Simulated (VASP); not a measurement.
# CrB4 (Immm) in VASP: a series of runs

CrB4 is run at these levels: PBEsol; tasks: relaxation of shape and atoms at fixed volume.

Everything below comes from runs of VASP 6.6.1. Logs are shortened: lines on timing, memory, paths and dates and some standing lists are left out, and cuts for length are marked.

## Step 1: The cell of the first run

It takes space group Immm (No. 71, orthorhombic). Conventional cell: a = 2.725 Å, b = 4.561 Å, c = 5.328 Å, α = 90.00°, β = 90.00°, γ = 90.00°. Cr (site symmetry mmm) has 12 B at 2.03 to 2.12 Å and 2 Cr at 2.72 Å within 2.8 Å. B (site symmetry m) has 4 B at 1.67 to 1.78 Å and 3 Cr at 2.03 to 2.12 Å within 2.2 Å.

## Step 2: Relaxation of shape and atoms at fixed volume, PBEsol (6.62 Å³/atom)

INCAR reads:

```
SYSTEM = CrB4
  PREC = Accurate
  ENCUT = 600
  EDIFF = 1E-6
  ISMEAR = 0
  SIGMA = 0.1
  LREAL = .False.
  LASPH = .True.
  NELM = 100
  ALGO = Fast
  ISIF = 4
  LWAVE = .False.
  LCHARG = .False.
  GGA = PS
  IBRION = 2
  NSW = 50
  EDIFFG = -0.01
```

KPOINTS reads:

```
regular mesh
0
Gamma
  14 14 14
  0 0 0
```

POSCAR reads:

```
CrB4
1.0
   -1.3622527802      2.2807200997      2.6641652886
    1.3622527802     -2.2807200997      2.6641652886
    1.3622527802      2.2807200997     -2.6641652886
Cr B
1 4
Direct
    0.0000000000      0.0000000000      0.0000000000
    0.8519514031      0.6569559941      0.1949954090
    0.1480485969      0.3430440059      0.8050045910
    0.5380394148      0.3430440059      0.1949954090
    0.4619605852      0.6569559941      0.8050045910
```

Potentials or basis: VASP PAW PBE potentials, release 64 (Cr_pv, B).

Launch:

```console
$ cat potpaw_PBE.64/Cr_pv/POTCAR potpaw_PBE.64/B/POTCAR > POTCAR
$ mpirun -np 1 vasp_std > vasp.out
```

OUTCAR:

```text
SYSTEM = CrB4
   PREC = Accurate
   ENCUT = 600
   EDIFF = 1E-6
   ISMEAR = 0
   LREAL = .False.
   LASPH = .True.
   NELM = 100
   ISIF = 4
   GGA = PS
   IBRION = 2
   NSW = 50
   EDIFFG = -0.01

 ion  position               nearest neighbor table
   1  0.000  0.000  0.000-   4 2.03   5 2.03   3 2.03   2 2.03   3 2.12   2 2.12   3 2.12   2 2.12
                             4 2.12   5 2.12   4 2.12   5 2.12
   2  0.852  0.657  0.195-   4 1.67   3 1.76   3 1.76   5 1.78   1 2.03   1 2.12   1 2.12
   3  0.148  0.343  0.805-   5 1.67   2 1.76   2 1.76   4 1.78   1 2.03   1 2.12   1 2.12
   4  0.538  0.343  0.195-   2 1.67   5 1.76   5 1.76   3 1.78   1 2.03   1 2.12   1 2.12
   5  0.462  0.657  0.805-   3 1.67   4 1.76   4 1.76   2 1.78   1 2.03   1 2.12   1 2.12

  LATTYP: Found a body centered orthorhombic cell.
 ALAT       =     2.7245055604
 B/A-ratio  =     1.6742267902
 C/A-ratio  =     1.9557055249

  Lattice vectors:

 A1 = (  -1.3622527802,   2.2807200997,   2.6641652886)
 A2 = (   1.3622527802,  -2.2807200997,   2.6641652886)
 A3 = (   1.3622527802,   2.2807200997,  -2.6641652886)

Analysis of symmetry for initial positions (statically):
=====================================================================
 Subroutine PRICEL returns:
 Original cell was already a primitive cell.

 Routine SETGRP: Setting up the symmetry group for a
 body centered orthorhombic supercell.

 Subroutine GETGRP returns: Found  8 space group operations
 (whereof  8 operations were pure point group operations)
 out of a pool of  8 trial point group operations.

The static configuration has the point symmetry D_2h.

Analysis of symmetry for dynamics (positions and initial velocities):
=====================================================================
 Subroutine PRICEL returns:
 Original cell was already a primitive cell.

 Routine SETGRP: Setting up the symmetry group for a
 body centered orthorhombic supercell.

 Subroutine GETGRP returns: Found  8 space group operations
 (whereof  8 operations were pure point group operations)
 out of a pool of  8 trial point group operations.

The dynamic configuration has the point symmetry D_2h.

 Subroutine INISYM returns: Found  8 space group operations
 (whereof  8 operations are pure point group operations),
 and found     1 'primitive' translations

----------------------------------------------------------------------------------------

                                     Primitive cell

  volume of cell :      33.1094

  direct lattice vectors                    reciprocal lattice vectors
    -1.362252780  2.280720100  2.664165289     0.000000000  0.219229006  0.187676043
[... 109 lines left out ...]
   IALGO  =     68    algorithm
   IMIX   =      4    mixing-type and parameters
     AMIX     =   0.40;   BMIX     =  1.00
     AMIX_MAG =   1.60;   BMIX_MAG =  1.00
  volume/ion in A,a.u.               =       6.62        44.69
  Fermi-wavevector in a.u.,A,eV,Ry     =   1.470601  2.779034 29.424889  2.162668
  Thomas-Fermi vector in A             =   2.585838
   LORBIT       =      0    0 simple, 1 ext, 2 COOP (PROOUT), +10 PAW based schemes
   GGA     = PS    functional components
   LHFCALC =     F    Hartree Fock is set to
   AEXX    =    0.0000 exact exchange contribution
   IVDW    =     0    specifies the selected vdW correction
   LEPSILON=     F    determine dielectric tensor
   LRPA    =     F    only Hartree local field effects (RPA)
 conjugate gradient relaxation of ions
 non-spin polarized calculation
 RMM-DIIS sequential band-by-band and
 Gauss-broadening in eV      SIGMA  =   0.10
  energy-cutoff  :      600.00
  volume of cell :       33.11
 maximum number of plane-waves:      1129
   NGX = 15   NGY = 15   NGZ = 15

--------------------------------------- Ionic step        1  -------------------------------------------

 number of electron      24.0000004 magnetization

 Free energy of the ion-electron system (eV)
  ---------------------------------------------------
  ext. energy  EPLUGINS =         0.00000000
  ---------------------------------------------------
  free energy    TOTEN  =       -39.82485317 eV

  energy without entropy =      -39.82321293  energy(sigma->0) =      -39.82403305

------------------------ aborting loop because EDIFF is reached ----------------------------------------

  FORCE on cell =-STRESS in cart. coord.  units (eV):
  Direction    XX          YY          ZZ          XY          YZ          ZX
  --------------------------------------------------------------------------------------
  -------------------------------------------------------------------------------------
  Total        6.4149959      6.5654963      7.4112017      0.0000000      0.0000000      0.0000000
  in kB      310.4245892    317.7073712    358.6314444      0.0000000      0.0000000      0.0000000
  external PRESSURE =     328.9211349 kB  Pullay stress =       0.0000000 kB
[... 182 lines left out ...]
--------------------------------------- Ionic step        6  -------------------------------------------

 number of electron      24.0000005 magnetization

 Free energy of the ion-electron system (eV)
  ---------------------------------------------------
  ext. energy  EPLUGINS =         0.00000000
  ---------------------------------------------------
  free energy    TOTEN  =       -39.82671953 eV

  energy without entropy =      -39.82527126  energy(sigma->0) =      -39.82599539

 E-fermi :   9.9405     XC(G=0): -13.3910

 val. band max:        9.9187170985   @ k =  -0.3571  -0.3571   0.2857
 cond. band min:       9.9580173179   @ k =  -0.4286  -0.3571   0.3571
 fundamental gap:      0.0393002194
 Fermi energy:         9.9405112385

 k-point     1 :       0.0000    0.0000    0.0000
  band No.  band energies     occupation
      1     -32.9961      2.00000
      2     -32.9883      2.00000
      3     -32.8788      2.00000
      4      -5.5747      2.00000
      5       1.2169      2.00000
      6       3.8028      2.00000
[... 433 lines left out ...]
      3     -32.9390      2.00000
      4      -4.9926      2.00000
      5       1.0933      2.00000
      6       3.1608      2.00000
[... 8 lines left out ...]
     15      13.4800      0.00000
     16      14.2704      0.00000

 [... further k-points ...]

------------------------ aborting loop because EDIFF is reached ----------------------------------------

  FORCE on cell =-STRESS in cart. coord.  units (eV):
  Direction    XX          YY          ZZ          XY          YZ          ZX
  --------------------------------------------------------------------------------------
  -------------------------------------------------------------------------------------
  Total        6.6749457      6.6641965      6.6707801      0.0000000      0.0000000      0.0000000
  in kB      323.0036798    322.4835200    322.8021020      0.0000000      0.0000000      0.0000000
  external PRESSURE =     322.7631006 kB  Pullay stress =       0.0000000 kB
[... 20 lines left out ...]
  FREE ENERGIE OF THE ION-ELECTRON SYSTEM (eV)
  ---------------------------------------------------
  free  energy   TOTEN  =       -39.8267195291 eV

  energy  without entropy=      -39.8252712596  energy(sigma->0) =      -39.82599539

 reached required accuracy - stopping structural energy minimisation
```

Wall time 15 min (1 thread of Oxide Virtual Turin-like, shared host); peak memory 0.37 GiB.

Results:

* Free energy: -39.8267 eV
* Energy gained by relaxing: 0.4 meV/atom
* Ionic steps: 6
* Pressure after relaxing: 32.3 GPa
* Band gap on the k mesh: zero (bands 12 and 13 overlap by 0.49 eV)

Forces on the atoms (eV/Å):
```
Cr   0.000  0.000  0.000
B    0.000  0.002 -0.002
B    0.000 -0.002  0.002
B    0.000  0.002  0.002
B    0.000 -0.002 -0.002
```

The path:
```
step  energy change (eV)  largest force (eV/Å)  pressure (GPa)  volume (Å³)
   1              0.0000                0.0472           32.89        33.11
   2             -0.0007                0.0318           31.87        33.11
   3             -0.0017                0.0386           32.35        33.11
   4             -0.0018                0.0378           32.26        33.11
   5             -0.0018                0.0216           32.29        33.11
   6             -0.0019                0.0027           32.28        33.11
```

Final structure:
```xyz
5
Lattice="-1.3579 2.2806 2.6729 1.3579 -2.2806 2.6729 1.3579 2.2806 -2.6729" Properties=species:S:1:pos:R:3 pbc="T T T"
Cr    1.3579    2.2806    2.6729
B     0.0000    0.8872    3.5102
B     1.3579    1.3934   -0.8372
B     0.0000    0.8872    1.8357
B     1.3579    1.3934    0.8372
```

Caveat: the PAW data sets were made with another functional, which shifts forces and pressure a little; the run has no spin polarisation. Spin polarisation is off, so any magnetic state and its effect on volume and gap are missing.

## Step 3: Relaxation of shape and atoms at fixed volume, PBEsol (6.84 Å³/atom)

This run uses another cell than the first one, of 6.84 Å³/atom.

INCAR reads:

```
SYSTEM = CrB4
PREC = Accurate ; ENCUT = 600
EDIFF = 1E-7 ; ISMEAR = 0
SIGMA = 0.1 ; LREAL = .FALSE.
LASPH = .TRUE. ; NELM = 60
ALGO = Fast ; ISIF = 4
LWAVE = .FALSE. ; LCHARG = .FALSE.
GGA = PS ; IBRION = 2
NSW = 50 ; EDIFFG = -0.01
```

KPOINTS reads:

```
Automatic mesh
0
G
  14 14 14
  0 0 0
```

POSCAR reads:

```
CrB4
1.0
   -1.3812321879      2.3059241003      2.6845136766
    1.3812321879     -2.3059241003      2.6845136766
    1.3812321879      2.3059241003     -2.6845136766
Cr B
1 4
Direct
    0.0000000000      0.0000000000      0.0000000000
    0.8527371170      0.6573028527      0.1954342643
    0.1472628830      0.3426971473      0.8045657357
    0.5381314115      0.3426971473      0.1954342643
    0.4618685885      0.6573028527      0.8045657357
```

Potentials or basis: VASP PAW PBE potentials, release 64 (Cr_pv, B).

Launch:

```console
$ cat potpaw_PBE.64/Cr_pv/POTCAR potpaw_PBE.64/B/POTCAR > POTCAR
$ mpirun -np 1 vasp_std > vasp.out
```

OUTCAR:

```text
SYSTEM = CrB4
   PREC = Accurate
   ENCUT = 600
   EDIFF = 1E-7
   ISMEAR = 0
   LREAL = .FALSE.
   LASPH = .TRUE.
   NELM = 60
   ISIF = 4
   GGA = PS
   IBRION = 2
   NSW = 50
   EDIFFG = -0.01

 ion  position               nearest neighbor table
   1  0.000  0.000  0.000-   4 2.05   5 2.05   3 2.05   2 2.05   3 2.14   2 2.14   3 2.14   2 2.14
                             4 2.14   5 2.14   4 2.14   5 2.14
   2  0.853  0.657  0.195-   4 1.69   3 1.78   3 1.78   5 1.80   1 2.05   1 2.14   1 2.14
   3  0.147  0.343  0.805-   5 1.69   2 1.78   2 1.78   4 1.80   1 2.05   1 2.14   1 2.14
   4  0.538  0.343  0.195-   2 1.69   5 1.78   5 1.78   3 1.80   1 2.05   1 2.14   1 2.14
   5  0.462  0.657  0.805-   3 1.69   4 1.78   4 1.78   2 1.80   1 2.05   1 2.14   1 2.14

  LATTYP: Found a body centered orthorhombic cell.
 ALAT       =     2.7624643758
 B/A-ratio  =     1.6694688413
 C/A-ratio  =     1.9435643769

  Lattice vectors:

[... 393 lines left out ...]
 val. band max:        9.5010278279   @ k =   0.5000  -0.4286   0.2857
 cond. band min:       9.5350782269   @ k =  -0.3571  -0.3571   0.2857
 fundamental gap:      0.0340503991
 Fermi energy:         9.5337942302

 k-point     1 :       0.0000    0.0000    0.0000
  band No.  band energies     occupation
      1     -33.3887      2.00000
      2     -33.3868      2.00000
      3     -33.3101      2.00000
      4      -5.7031      2.00000
      5       0.9932      2.00000
      6       3.4713      2.00000
[... 433 lines left out ...]
      3     -33.3621      2.00000
      4      -5.1346      2.00000
      5       0.8507      2.00000
      6       2.9640      2.00000
[... 8 lines left out ...]
     15      13.0081      0.00000
     16      13.6853      0.00000

 [... further k-points ...]

------------------------ aborting loop because EDIFF is reached ----------------------------------------

  FORCE on cell =-STRESS in cart. coord.  units (eV):
  Direction    XX          YY          ZZ          XY          YZ          ZX
  --------------------------------------------------------------------------------------
  -------------------------------------------------------------------------------------
  Total        4.2573370      4.2496183      4.2516524      0.0000000      0.0000000      0.0000000
  in kB      199.4395584    199.0779658    199.1732577      0.0000000      0.0000000      0.0000000
  external PRESSURE =     199.2302606 kB  Pullay stress =       0.0000000 kB
[... 20 lines left out ...]
  FREE ENERGIE OF THE ION-ELECTRON SYSTEM (eV)
  ---------------------------------------------------
  free  energy   TOTEN  =       -40.0044722315 eV

  energy  without entropy=      -40.0027409344  energy(sigma->0) =      -40.00360658

 reached required accuracy - stopping structural energy minimisation
```

It took 18 min on 1 thread of Oxide Virtual Turin-like, shared host; peak memory 0.38 GiB.

Results:

* Free energy: -40.0045 eV
* Energy gained by relaxing: 0.4 meV/atom
* Ionic steps: 6
* Pressure after relaxing: 19.9 GPa
* Band gap on the k mesh: zero (bands 12 and 13 overlap by 0.50 eV)

Step by step:
| step | energy change (eV) | largest force (eV/Å) | pressure (GPa) | volume (Å³) |
| --- | --- | --- | --- | --- |
| 1 | 0.0000 | 0.0443 | 20.45 | 34.20 |
| 2 | -0.0009 | 0.0335 | 19.67 | 34.20 |
| 3 | -0.0016 | 0.0381 | 20.03 | 34.20 |
| 4 | -0.0017 | 0.0324 | 19.95 | 34.20 |
| 5 | -0.0018 | 0.0190 | 19.93 | 34.20 |
| 6 | -0.0018 | 0.0009 | 19.92 | 34.20 |

Final structure:
```cif
data_structure
_symmetry_space_group_name_H-M 'P 1'
_symmetry_Int_Tables_number 1
_cell_length_a 3.8034
_cell_length_b 3.8034
_cell_length_c 3.8034
_cell_angle_alpha 137.549
_cell_angle_beta 105.379
_cell_angle_gamma 89.825
_cell_volume 34.20
loop_
_atom_site_label
_atom_site_type_symbol
_atom_site_fract_x
_atom_site_fract_y
_atom_site_fract_z
_atom_site_occupancy
Cr1 Cr 0.00000 0.00000 0.00000 1
B1 B 0.85192 0.65694 0.19498 1
B2 B 0.14808 0.34306 0.80502 1
B3 B 0.53804 0.34306 0.19498 1
B4 B 0.46196 0.65694 0.80502 1
```

Caveat: the PAW data sets were made with another functional, which shifts forces and pressure a little; the run has no spin polarisation.

The gap in the log of VASP goes by the Fermi energy; the results here count the filled bands.